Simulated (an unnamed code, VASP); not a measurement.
# Cross-check of B27P26 (V_P) between VASP and the unnamed code, part 2 of 2

One calculation is typed for both programs; each brings its own data sets. How far apart do they land? Of the first pair: The structure shown is the start of the unnamed-code relaxation below; VASP solves that cell, so the two are compared at the walk's first step.

VASP 6.6.1 and the unnamed code.

So far. Step 3 (VASP: single point, r2SCAN, start cell, pair 1): The run ends at a pressure of -15.57 GPa, with forces up to 2.3 eV/Å.

### 4. Comparison

Known differences besides the potentials themselves: VASP starts from the moments at which the unnamed code ended; VASP keeps PBE cores, the unnamed code makes them for the functional; fixed occupations in the unnamed code, narrow Gaussian smearing in VASP; the cutoff is 500 eV in the unnamed code and 460 eV in VASP (PREC = Accurate, projectors in real space). Total energies have different zeros and are not compared.

Forces on 7 of the 53 atoms, those with the largest forces and the largest differences (eV/Å; atoms numbered as in POSCAR):

```csv
atom,"unnamed code x, y, z","VASP x, y, z"
B9,"1.945, -0.861, -1.431","1.780, -0.685, -1.282"
B15,"-2.061, 1.106, -0.974","-1.885, 0.947, -0.851"
B17,"-1.489, -1.514, 0.838","-1.372, -1.410, 0.699"
B18,"0.545, 1.054, 1.771","0.402, 0.947, 1.604"
P37,"1.238, -0.902, 1.177","1.262, -0.901, 1.127"
P49,"-0.994, 0.170, 1.528","-0.803, 0.215, 1.493"
P50,"-1.399, 0.401, 1.183","-1.346, 0.281, 1.159"
```

The forces differ by 69 meV/Å r.m.s., which is 9.8 % of the r.m.s. force of 0.707 eV/Å (both taken over all components). Moments aren't recorded for both runs of this pair, so they may hold unlike magnetic states. The cell carries a charge of +1 e against a uniform background, so its pressure also hangs on how the neutralising background is counted, and in a defect's cell a gap may be the spacing between its levels.

### 5. The unnamed code: relaxation, r2SCAN

This run makes the geometry at which the two programs are then compared.

The structure compared here is the end of the unnamed-code relaxation.

This is the run of step 2 again, met here at its other cell.

### 6. VASP: single point, r2SCAN, relaxed atoms in a fixed cell, pair 2

The same cell, functional and mesh now go to VASP, with its own data sets.

The input, INCAR:

```
SYSTEM = B27P26
PREC = Accurate
ENCUT = 460
EDIFF = 1E-06
NELM = 200
ISMEAR = 0
SIGMA = 0.01
LREAL = Auto
ALGO = Normal
METAGGA = R2SCAN
LASPH = .TRUE.
NELECT = 210
NBANDS = 144
ISPIN = 2
MAGMOM = 0 0.01 0.01 0.01 0 0 0.01 0 0.17 0.02 0.01 0.02 0.01 0 0.17 0.02 0.17 0.17 0 0 0.02 0 0.01 0.01 0.02 0.01 0.02 -0 -0 -0 -0 -0 -0 -0 -0 -0 -0 -0 -0 -0 -0 -0 -0 -0 -0 -0 -0 -0 -0 -0 -0 -0 -0
LORBIT = 11
LWAVE = .FALSE.
LCHARG = .FALSE.
ISIF = 2
ISYM = 0
NUPDOWN = 2
GGA_COMPAT = .FALSE.
LMIXTAU = .TRUE.
KPAR = 4
```

The input, POSCAR:

```
B27P26
1.0
    0.0000000000      7.0086929100      7.0086929100
    7.0086929100      0.0000000000      7.0086929100
    7.0086929100      7.0086929100      0.0000000000
B P
27 26
Direct
    0.9997655647      0.9986410533      0.0017285374
    0.9996289349      0.9978867586      0.3345592008
    0.9996651381      0.9978672576      0.6698243623
    0.9996289349      0.3314717168      0.0009742426
    0.0000158743      0.3318586562      0.3349461402
    0.9996019998      0.3314447817      0.6697063745
    0.9996651381      0.6667368783      0.0009547416
    0.9996019998      0.6666188905      0.3345322657
    0.9594658910      0.6786716635      0.6817591475
    0.3340234195      0.9978485286      0.0009360127
    0.3348940964      0.9978672576      0.3345954040
    0.3339861944      0.9979891403      0.6689164603
    0.3348940964      0.3315079200      0.0009547416
    0.3347761086      0.3314447817      0.3345322657
    0.3468288816      0.2913086729      0.6817591475
    0.3339861944      0.6658289763      0.0010766243
    0.3468288816      0.6786716635      0.2943961569
    0.3477204227      0.6795632046      0.6826506886
    0.6667815408      0.9986243227      0.0017118067
    0.6667982714      0.9986410533      0.3346958306
    0.6660057468      0.9978485286      0.6689536854
    0.6667982714      0.3316083466      0.0017285373
    0.6660439767      0.3314717168      0.3345592008
    0.6660244757      0.3315079200      0.6698243623
    0.6660057468      0.6658662014      0.0009360127
    0.6660244757      0.6667368783      0.3345954040
    0.6661463584      0.6658289763      0.6689164603
    0.2499705952      0.2484850996      0.2515725836
    0.2493282866      0.2489397713      0.5842585524
    0.2494053638      0.2489996356      0.9190132896
    0.2493282866      0.5811710684      0.2520272553
    0.2495721766      0.5814149585      0.9192549605
    0.2494053638      0.9159258056      0.2520871196
    0.2495721766      0.9161674765      0.5845024425
    0.2494771166      0.9153625786      0.9184500626
    0.5836068973      0.2482393872      0.2513268712
    0.5840830237      0.2489996356      0.5843356297
    0.5836597062      0.2482025038      0.9185899720
    0.5840830237      0.5812481457      0.2520871196
    0.5843246946      0.5814149585      0.5845024425
    0.5835197967      0.5813198985      0.9184500626
    0.5836597062      0.9155024880      0.2512899878
    0.5835197967      0.9153625786      0.5844073825
    0.5835239578      0.9153667397      0.9184542237
    0.9166624515      0.2485052334      0.2515927174
    0.9166423177      0.2484850996      0.5849008611
    0.9163966053      0.2482393872      0.9185371632
    0.9166423177      0.5818133771      0.2515725836
    0.9170969894      0.5811710684      0.5842585524
    0.9171568537      0.5812481457      0.9190132896
    0.9163966053      0.9154496792      0.2513268712
    0.9171568537      0.9159258056      0.5843356297
    0.9163597219      0.9155024880      0.9185899720
```

The input, KPOINTS:

```
Points of the shifted mesh
8
Reciprocal
 0.2500000000  0.2500000000  0.2500000000 1
 0.2500000000  0.2500000000  0.7500000000 1
 0.2500000000  0.7500000000  0.2500000000 1
 0.2500000000  0.7500000000  0.7500000000 1
 0.7500000000  0.2500000000  0.2500000000 1
 0.7500000000  0.2500000000  0.7500000000 1
 0.7500000000  0.7500000000  0.2500000000 1
 0.7500000000  0.7500000000  0.7500000000 1
```

The projector-augmented-wave data sets are B and P (PBE family, release 64).

On the command line:

```console
$ mpirun -np 8 vasp_std
```

Numbers of over 12 decimals in the logs are rounded to 6 here.

What it wrote:

```text
[banner, memory and clock lines left out]
running    8 mpi-ranks, on    1 nodes
[...]
[... a notice as in an earlier step ...]

 [... a notice as in an earlier step ...]

 LDA part: xc-table for (None), standard interpolation
 POSCAR, INCAR and KPOINTS ok, starting setup
[...]
entering main loop
       N       E                     dE             d eps       ncg     rms          rms(c)
DAV:   1     0.485068898949E+03    0.48507E+03   -0.86588E+04  4608   0.120E+03
DAV:   2    -0.437626481679E+03   -0.92270E+03   -0.86928E+03  5584   0.213E+02
DAV:   3    -0.499921685290E+03   -0.62295E+02   -0.61143E+02  5736   0.522E+01
DAV:   4    -0.501461475901E+03   -0.15398E+01   -0.15273E+01  5768   0.862E+00
DAV:   5    -0.501512707213E+03   -0.51231E-01   -0.51104E-01  5760   0.147E+00BRMIX: very serious problems
 the old and the new charge density differ
 old charge density:   211.00000 new  210.00000
BRMIX: very serious problems
 the old and the new charge density differ
BRMIX: very serious problems
 the old and the new charge density differ
 old charge density:   211.00000 new  210.00000
 old charge density:   211.00000 new  210.00000
BRMIX: very serious problems
 the old and the new charge density differ
 old charge density:   211.00000 new  210.00000
    0.363E+01
DAV:   6    -0.477441765940E+03    0.24071E+02   -0.20302E+01  5248   0.953E+00    0.221E+01
DAV:   7    -0.449350344534E+03    0.28091E+02   -0.56751E+00  5632   0.587E+00    0.448E+00
DAV:   8    -0.455210579151E+03   -0.58602E+01   -0.88563E+00  4968   0.732E+00    0.189E+00
DAV:   9    -0.456431221663E+03   -0.12206E+01   -0.88162E-01  5344   0.279E+00    0.901E-01
[...]
DAV:  17    -0.456515582008E+03   -0.56986E-05   -0.15856E-06  3480   0.457E-03    0.336E-03
DAV:  18    -0.456515584625E+03   -0.26177E-05   -0.15797E-06  3112   0.378E-03    0.115E-03
DAV:  19    -0.456515584845E+03   -0.21924E-06   -0.33149E-07  2968   0.182E-03
   1 F= -.45651558E+03 E0= -.45651558E+03  d E =-.189954E-11  mag=     2.0000
```

OUTCAR, selected parts (step 6):

```text
  FREE ENERGIE OF THE ION-ELECTRON SYSTEM (eV)
  ---------------------------------------------------
  free  energy   TOTEN  =      -456.5155848446 eV

  energy  without entropy=     -456.5155848446  energy(sigma->0) =     -456.51558484

 magnetization (x)
# of ion       s       p       d       tot
------------------------------------------
    1        0.001   0.002   0.000   0.002
    2        0.002   0.004   0.000   0.006
    3        0.001   0.004   0.000   0.005
    4        0.002   0.004   0.000   0.006
    5        0.001   0.001   0.000   0.002
    6        0.001   0.003   0.000   0.004
    7        0.001   0.004   0.000   0.005
    8        0.001   0.003   0.000   0.004
    9        0.029   0.163   0.000   0.192
   10        0.010   0.008   0.000   0.017
   11        0.001   0.004   0.000   0.005
   12        0.009   0.008   0.000   0.017
   13        0.001   0.004   0.000   0.005
[...]
--------------------------------------------------
tot          0.185   0.620   0.000   0.805

[... 1 part as in an earlier step ...]
```

The run ends at a pressure of -14.26 GPa, with forces up to 0.021 eV/Å.

### 7. Differences

What differs besides the data sets and the points named for the pairs above, as far as they apply: site moments are counted in spheres of each program's own size. Total energies have different zeros and are not compared.

The two programs side by side:

```csv
quantity,unnamed code,VASP,difference
"total moment, fixed by the input (μB)",2.00,2.00,0.00
moment on B18 (μB),0.17,0.20,-0.02
moment on B15 (μB),0.17,0.19,-0.02
moment on B17 (μB),0.17,0.19,-0.02
moment on B9 (μB),0.17,0.19,-0.02
```

The largest component of a force difference here is 14 meV/Å. The cell carries a charge of +1 e against a uniform background, so its pressure also hangs on how the neutralising background is counted, and in a defect's cell a gap may be the spacing between its levels.

### 8. Summary of results

| Quantity | Value |
| --- | --- |
| r.m.s. force difference (single point, r2SCAN, start cell, pair 1) | 9.8 % of the r.m.s. force |
| difference in moment on B18 (single point, r2SCAN, relaxed atoms in a fixed cell, pair 2) | -0.024 μB |

What this shows: The r.m.s. force difference is 9.8 % of the r.m.s. force (single point, r2SCAN, start cell, pair 1), beyond the 3 % picked in this series as the mark of a large difference. What causes the difference of the single point, r2SCAN, start cell, pair 1 pair stays open here. How closely two codes agree says nothing of how well the functional describes the real material.

[Lines on the potential files, build, host, timing and source positions are cut from VASP's logs without a mark.]

[Logs are printed without paths, hosts, clocks, repeated set-up lines and the standing remarks that a program may print on its own settings, such as how far it seeks lower states.]

[Hosts, paths, dates, database ids (printed as entryN), source tags and the programs' standing remarks are cut or masked in the printed files.]

[VASP runs that did not converge can be left out without a line of their own.]
